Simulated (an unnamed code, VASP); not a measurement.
# Cross-check of BeSe between VASP and the unnamed code, part 2 of 2

One calculation is typed for both programs; each brings its own data sets. How far apart do they land? The cell is taken from a series of runs on this material, whose earlier steps may have relaxed, scaled, displaced or heated it; both programs get it as it stands.

VASP 6.6.1 and the unnamed code.

So far: The structure; VASP: zone-centre phonons, PBE.

## 3. The unnamed code: zone-centre phonons, PBE

Level of this step: the unnamed code beside VASP: Kohn-Sham DFT, plane waves, PBE (unnamed code).

The unnamed code runs on its default PAW (the set named soft_2) files.

The same cell, functional and mesh now go to the unnamed code, which takes its cutoff from its data sets.

input.yaml reads:

```yaml
crystal:
  lattice:
    - [0.0, 2.5758251503, 2.5758251503]
    - [2.5758251503, 0.0, 2.5758251503]
    - [2.5758251503, 2.5758251503, 0.0]
  atoms:
    - { symbol: Be, position: [0.0, 0.0, 0.0] }
    - { symbol: Se, position: [0.25, 0.25, 0.25] }
kpoints:
  mp_grid: { grid: [8, 8, 8] }
hamiltonian:
  xc: pbe
scf:
  occupations: { method: fixed }
output:
  eigenvalues: true
phonons:
  method: dfpt
  dielectric: true
  rigid_motions: translations
  qmesh: [4, 4, 4]
  temperatures: { t_max: 1000, t_step: 50 }
  qpath:
    path:
      - [[0.0, 0.0, 0.0], [-0.5, -0.5, 0.0], [-0.375, -0.375, 0.25]]
      - [[-0.375, 0.0, 0.375], [0.0, 0.0, 0.0], [0.0, 0.0, 0.5], [-0.5, -0.25, 0.25], [-0.5, -0.5, 0.0]]
    npoints: 10
```

Launch:

```sh
$ dft run input.yaml --threads 2 --pin off --max-ram 5120MiB --backend cpu --events-out ev --progress --plain --runs-dir out
```

Numbers of over 12 decimals in the logs are rounded to 6 here.

Output:

```text
Warning: phonons: the dynamical matrix that this run interpolates holds no multipole term above the dipole-dipole one, and a site of this crystal is no centre of inversion, so its interpolated transverse optical and acoustic branches and sound speeds can stay off near Gamma, and the density of states and the thermodynamics with them. What a run solves at a wave vector of phonons.qpoints, Gamma apart, where the deck admits one, is free of this, and under fd what a larger phonons.supercell samples
Engine: dft, aarch64-unknown-linux-gnu
Pseudopotentials: kind: paw
Pseudopotential: Be, paw, valence charge 2, recommended cutoff 420 eV (normal), Be.paw
Pseudopotential: Se, paw, valence charge 16, recommended cutoff 420 eV (normal), Se.paw
Functional definition: PBE
  parameter kappa = 0.804
  parameter beta = 0.066725
  exchange = pbe_x(kappa = kappa, mu = beta*pi^2/3)
  correlation = pbe_c(beta = beta)
Crystal: 2 atoms, lattice volume = 34.181 Å³
Basis set: ecut = 420 eV, 645 PW (Γ), exchange–correlation on 50×50×50 points (8 copies of the dense FFT grid, shifted against one another)
Bands: 13, of which v1, the nominal top of the filled ones, is band 9 counted from 1 (8 counted from 0)
Symmetry: 24 space group operations
k-points: 95 of 512 (irreducible under 4 space group operations, time reversal used)
Non-local potential: Be, projectors of the file, l = 0: 2, l = 1: 2, l = 2: 1
Non-local potential: Se, projectors of the file, l = 0: 2, l = 1: 2, l = 2: 3, l = 3: 1
PAW form: soft (Blöchl's): semilocal exchange-correlation on the pseudo side does not see the compensation charge
PAW one-centre angular grid: Be, 110 points (default); XC on 64 Gauss nodes
PAW one-centre angular grid: Se, 590 points (default); XC on 64 Gauss nodes
Initial density: superposition of atomic densities (neutral atoms: chi_scale 0, normalization atom), corrected by the library's trained network
Initial wavefunctions: pseudopotential atomic-orbital guess
Functional: x = pbe(κ = 0.804, μ = 0.219515), c = pbe(β = 0.066725)
SCF iter   1: F=—  HF=-5563.435368 eV  |F-HF|=—  |Δ(HF+E_count)|=         —  Δρ=4.24e-4  dr2=2.11e-5  ethr=1.77e-3  ⟨swp⟩=4.8  Hψ=6498  notcnv=0  defer=173
preconditioner: auto → none  [insulator: Δε(μ)=2.640 eV  Ē_g=12.115 eV  n_scr=14 (ndim 8)  ℏωp=18.0 eV  f_vac=0.012  ε∞_Penn≈3.2]
SCF iter   2: F=—  HF=-5563.435357 eV  |F-HF|=—  |Δ(HF+E_count)|=   1.04e-5  Δρ=3.12e-4  dr2=3.30e-5  ethr=1.17e-7  ⟨swp⟩=2.0  Hψ=3003  notcnv=0  defer=183
SCF iter   3: F=—  HF=-5563.435366 eV  |F-HF|=—  |Δ(HF+E_count)|=   8.33e-6  Δρ=1.21e-4  dr2=1.28e-6  ethr=1.17e-7  ⟨swp⟩=2.6  Hψ=2047  notcnv=0  defer=173
SCF iter   4: F=—  HF=-5563.435376 eV  |F-HF|=—  |Δ(HF+E_count)|=   1.08e-5  Δρ=5.51e-5  dr2=1.02e-6  ethr=7.09e-9  ⟨swp⟩=2.9  Hψ=2081  notcnv=0  defer=2
SCF iter   5: F=—  HF=-5563.435377 eV  |F-HF|=—  |Δ(HF+E_count)|=   5.39e-7  Δρ=1.89e-5  dr2=1.53e-7  ethr=5.66e-9  ⟨swp⟩=2.4  Hψ=1788  notcnv=0  defer=4
SCF iter   6: F=—  HF=-5563.435377 eV  |F-HF|=—  |Δ(HF+E_count)|=   9.90e-9  Δρ=6.84e-6  dr2=2.47e-8  ethr=8.51e-10  ⟨swp⟩=2.5  Hψ=2055  notcnv=0  defer=8
SCF iter   7: F=—  HF=-5563.435377 eV  |F-HF|=—  |Δ(HF+E_count)|=   1.01e-8  Δρ=1.76e-6  dr2=1.69e-9  ethr=1.37e-10  ⟨swp⟩=3.0  Hψ=2101  notcnv=0  defer=8
SCF iter   8: F=-5563.435377 eV  HF=-5563.435377 eV  |F-HF|=7.09e-11  |Δ(HF+E_count)|=  7.96e-10  Δρ=3.47e-7  dr2=6.69e-11  ethr=1.00e-12  ⟨swp⟩=6.0  Hψ=7816  notcnv=0
SCF 1 converged in 8 iterations: F = -5563.435377 eV  dr2 = 6.69e-11
  greatest PAW one-centre occupation: 1.000 electrons in one spin orbital (limit 2), on the Se atom at site 1 (counted from 0), in its partial waves of l = 2
DFPT response loops at Γ: preconditioner auto → none (the input reference at scf.mixing.eps_inf says where Resta's filter doesn't serve); β = 0.50; Broyden in place of MSR1
── the response to a field inside a basis, on 8×8×8 k-points: an SCF that follows is theirs, and a resumed run solves both again ──
Bands: 10, of which v1, the nominal top of the filled ones, is band 9 counted from 1 (8 counted from 0)
k-points: 60 of 512 (irreducible under 6 space group operations, time reversal used)
Initial density: handed on by an earlier stage of this run
Initial wavefunctions: pseudopotential atomic-orbital guess (no wavefunctions were taken with the density)
Eigensolver: Dense (60 Hₖ)
SCF iter   1: F=—  HF=-5563.434425 eV  |F-HF|=—  |Δ(HF+E_count)|=         —  Δρ=7.49e-5  dr2=5.05e-7  ethr=1.00e-1
preconditioner: auto → none  [insulator: Δε(μ)=2.876 eV  Ē_g=9.875 eV  n_scr=14 (ndim 8)  ℏωp=18.0 eV  f_vac=0.008  ε∞_Penn≈4.3]
SCF iter   2: F=—  HF=-5563.434426 eV  |F-HF|=—  |Δ(HF+E_count)|=   1.00e-6  Δρ=4.02e-5  dr2=1.55e-7  ethr=2.80e-9
SCF iter   3: F=-5563.434427 eV  HF=-5563.434427 eV  |F-HF|=5.29e-8  |Δ(HF+E_count)|=   4.52e-7  Δρ=1.42e-5  dr2=2.40e-8  ethr=8.64e-10
SCF 1 converged in 3 iterations: F = -5563.434427 eV  dr2 = 2.40e-8
DFPT response loops at Γ: mixed as the last ones told, above
NSCF: frozen V_eff on 29 k-points
NSCF: frozen V_eff on 576 k-points
DFPT response loops at q = (0, 0, 0.25) (fractional): mixed as the last ones told, above
NSCF: frozen V_eff on 300 k-points
[...]
Internal energy: -5563.435377 eV  (E = F + TS)
E sigma→0 (E₀):  -5563.435377 eV
Fermi energy:    6.917259 eV
--- Per-component energies (eV) ---
  E_band       = -384.238397
  E_kinetic    = 139.203992
  E_local      = -2526.218830  (includes V_loc(G=0)·N_el)
  E_nonlocal   = -591.890386
  E_hartree    = 1247.702691
  E_xc         = -124.118886
  E_vxc        = -119.234769  (∫ρ·V_xc dr)
  E_paw        = -1970.384167  (= ΣΔE_a)
  E_vpaw       = 218.497126  (= ΣTr[D̂ρ^β])
  E_aug_tail   = -0.000526  (compensation charges beyond the density's cutoff)
  E_ewald      = -1737.729266
  E_smearing   = -0.000000  (= −TS)
  E_closure    = 0.000000  (closes the sum)
  Σ components = -5563.435377   (vs F -5563.435377, Δ=0.00e0)
--- Band table (eV; the first three rows and the last of 95) ---
  k-point 0: bands = [... 5 lower, -6.8543, 6.9173, 6.9173, 6.9173, 11.2511, 11.9403, 11.9403, 11.9403]
  k-point 1: bands = [... 5 lower, -6.7021, 5.6118, 6.7083, 6.7083, 11.4776, 12.2872, 12.2872, 13.0457]
  k-point 2: bands = [... 5 lower, -6.2883, 3.5332, 6.2970, 6.2970, 11.3924, 12.8322, 12.8322, 15.2308]
  k-point 94: bands = [... 5 lower, -5.0345, 2.5306, 3.1391, 3.6487, 13.0657, 14.0380, 14.3066, 14.9221]
--- Phonons (Γ-DFPT): 2 representative perturbations + reference, on 95 of 512 k-points (Σ response iterations 6) ---
  k mesh reduced under 4 symmetry operations, with k and −k counted as one. Each operation leaves every solved perturbation unchanged. A smaller set is not considered because the run solves the response to a homogeneous field
  ASR residual: 1.675e-4 → 0.000e0 eV/Å²; symmetrization residual: 4.983e-7 eV/Å²
  ASR residual per site (eV/Å²): 5.84e-5 1.68e-4
  Γ frequencies (cm⁻¹): 0.00 0.00 0.00 502.21 502.21 502.21
  ε∞ (high-frequency dielectric tensor):
        6.020080     0.000000    -0.000000
        0.000000     6.020080     0.000000
       -0.000000     0.000000     6.020080
  ε⁰ (static dielectric tensor: ions relaxed, cell fixed):
        7.710887     0.000000    -0.000000
        0.000000     7.710887    -0.000000
       -0.000000    -0.000000     7.710887
  ε⁰ − ε∞ (ionic part):
        1.690807     0.000000    -0.000000
        0.000000     1.690807    -0.000000
       -0.000000    -0.000000     1.690807
  softest optical mode at Γ: 502.21 cm⁻¹; the repairs (sum rule, projections) moved no ω² at Γ by more than (1.36 cm⁻¹)²
  Born effective charges Z* (e; rows j = field, columns β = displacement):
    site 0:
         1.54795    0.00000   -0.00000
        -0.00000    1.54795    0.00000
        -0.00000    0.00000    1.54795
    site 1:
        -1.54795   -0.00000    0.00000
         0.00000   -1.54795   -0.00000
         0.00000   -0.00000   -1.54795
  Z* charge neutrality: 1.359e-4 e pre-enforcement
  solved inside a basis spanned on kpoints, on 8×8×8 k-points, its susceptibility summed on 12×12×12: ε∞ is read to err by 1.6e-2, Z* by 1.7e-2 e (field_mesh: kpoints solves on kpoints); Z* is corrected for what the basis lacks
  optical modes at Γ without the LO–TO term, one row a degenerate level:
      ω (cm⁻¹)  modes    IR ((D/Å)²/amu)
        502.21      3            20.5021
  optical modes at Γ + LO–TO along q̂ = [1.0000, 0.0000, 0.0000]:
      ω (cm⁻¹)  modes    IR ((D/Å)²/amu)
        502.21      2            13.6681
        568.37      1             6.8340
  optical modes at Γ + LO–TO along q̂ = [0.0000, 1.0000, 0.0000]:
      ω (cm⁻¹)  modes    IR ((D/Å)²/amu)
        502.21      2            13.6681
        568.37      1             6.8340
  optical modes at Γ + LO–TO along q̂ = [0.0000, 0.0000, 1.0000]:
      ω (cm⁻¹)  modes    IR ((D/Å)²/amu)
        502.21      2            13.6681
        568.37      1             6.8340
--- Phonons (arbitrary-q DFPT): 8 irreducible q on the 4×4×4 mesh ---
  q = [0.0000, 0.0000, 0.0000] (star 1, of the zone-centre solve; hermiticity 1.33e-7, symmetrization 4.04e-13): -0.00 -0.00 0.00 502.21 502.21 502.21
  q = [0.0000, 0.0000, 0.2500] (star 8, 2 solved perturbations on 288 of 512 k-point pairs; hermiticity 5.80e-8, symmetrization 4.88e-13): 77.55 77.55 157.82 491.20 491.20 564.66
  q = [0.0000, 0.0000, -0.5000] (star 4, 2 solved perturbations on 150 of 512 k-point pairs; hermiticity 4.40e-8, symmetrization 3.17e-12): 100.22 100.22 219.65 487.90 487.90 561.81
  q = [0.0000, 0.2500, 0.2500] (star 6, 4 solved perturbations in 528 linear systems a pass and spin channel, the states on 164 of 512 k-point pairs; hermiticity 2.77e-8, symmetrization 5.29e-13): 107.36 107.36 159.52 472.24 472.24 583.90
  q = [0.0000, 0.2500, -0.5000] (star 24, 4 solved perturbations in 1600 linear systems a pass and spin channel, the states on 512 of 512 k-point pairs; hermiticity 2.66e-8, symmetrization 1.91e-13): 126.33 158.70 202.60 467.20 474.19 556.18
  q = [0.0000, 0.2500, -0.2500] (star 12, 4 solved perturbations in 904 linear systems a pass and spin channel, the states on 288 of 512 k-point pairs; hermiticity 3.16e-8, symmetrization 3.65e-13): 112.01 156.52 188.08 479.37 485.64 535.91
  q = [0.0000, -0.5000, -0.5000] (star 3, 4 solved perturbations in 308 linear systems a pass and spin channel, the states on 95 of 512 k-point pairs; hermiticity 1.46e-10, symmetrization 7.78e-13): 140.48 140.48 220.32 454.44 454.44 605.46
  q = [0.2500, -0.5000, -0.2500] (star 6, 4 solved perturbations in 502 linear systems a pass and spin channel, the states on 164 of 512 k-point pairs; hermiticity 1.83e-8, symmetrization 8.24e-13): 163.22 174.39 195.45 455.64 490.21 528.04
  sum rule: each row above includes the acoustic sum rule's correction from the zone centre's row sums; it moved no ω² by more than (1.33 cm⁻¹)²
  mesh force constants: q→R imaginary residual 1.30e-18; ASR residual 1.675e-4 → 0.000e0 eV/Å²; symmetrization residual 7.105e-15 eV/Å²
  interpolated dispersion: 63 rows × 6 modes
  density of states and harmonic sums: on the 24×24×24 q-mesh, interpolated from the force constants of a 4×4×4 supercell (with the dipole–dipole term)
  largest difference from the sums on the solved wave vectors: F 1.06e-2 eV, S 1.46e-5 and C_V 4.01e-6 eV/K
  zero-point energy: 0.121135 eV/cell   skipped modes (ω ≤ 0): 3   left out of the sums: 3.62e-5 of the cell's modes: C_V's classical limit lies that fraction below 3 k_B per atom; for a crystal, a wire or a layer, F and S can be off by more, and a phonons.interpolated_qmesh denser along its periods is the remedy for the sampling
[key lines of the parts left out:]
SCF converged after 8 iterations
Free energy (F): -5563.435377 eV
```

It took 2.2 min on 2 threads of Arm Neoverse V2, shared host.

## 4. Side by side

Known differences besides the potentials themselves: fixed occupations in the unnamed code, narrow Gaussian smearing in VASP; VASP's run holds the zone centre alone; VASP's response is taken on the typed mesh, the unnamed code refines its own for the field response alone; the data sets hold 18 valence electrons in the unnamed code (on its default PAW (the set named soft_2) files) and 8 in VASP; the cutoff is 420 eV in the unnamed code and 600 eV in VASP. Total energies have different zeros and are not compared.

Compared:

```tsv
quantity	unnamed code	VASP	difference
ε∞ xx	6.02	6.08	-1.01 %
ε∞ yy	6.02	6.08	-1.01 %
ε∞ zz	6.02	6.08	-1.01 %
Born charge of Be1 (mean of the diagonal) (e)	1.55	1.55	0.00
Born charge of Se2 (mean of the diagonal) (e)	-1.55	-1.55	0.00
optical mode 1 to 3 (cm⁻¹)	502.2	504.3	-0.42 %
```

Modes are paired by rising frequency, not by their patterns, so a pair may set unlike modes beside each other; they are those without the splitting of longitudinal modes.

## 5. What came out

```yaml
r_m_s_difference_of_the_optical_zone_centre_modes_each_program_s_sorted_by_frequency_zone_centre_phonons_pbe: 2.1 cm⁻¹
difference_in_eps_infinity_xx_zone_centre_phonons_pbe: -1.0 %
```

What this shows: The r.m.s. difference of the optical zone-centre modes, each program's sorted by frequency is 2.1 cm⁻¹ (zone-centre phonons, PBE). The data sets hold unlike numbers of valence electrons (18 in the unnamed code and 8 in VASP), so part of the differences may come from the potentials. Among the rows given in per cent, the largest difference of the zone-centre phonons, PBE pair is in ε∞ xx, -1.0 %. How closely two codes agree says nothing of how well the functional describes the real material.

[Lines on the potential files, build, host, timing and source positions are cut from VASP's logs without a mark.]

[Logs are printed without paths, hosts, clocks, repeated set-up lines and the standing remarks that a program may print on its own settings, such as how far it seeks lower states.]

[Hosts, paths, dates, database ids (printed as entryN), source tags and the programs' standing remarks are cut or masked in the printed files.]

[VASP runs that did not converge can be left out without a line of their own.]
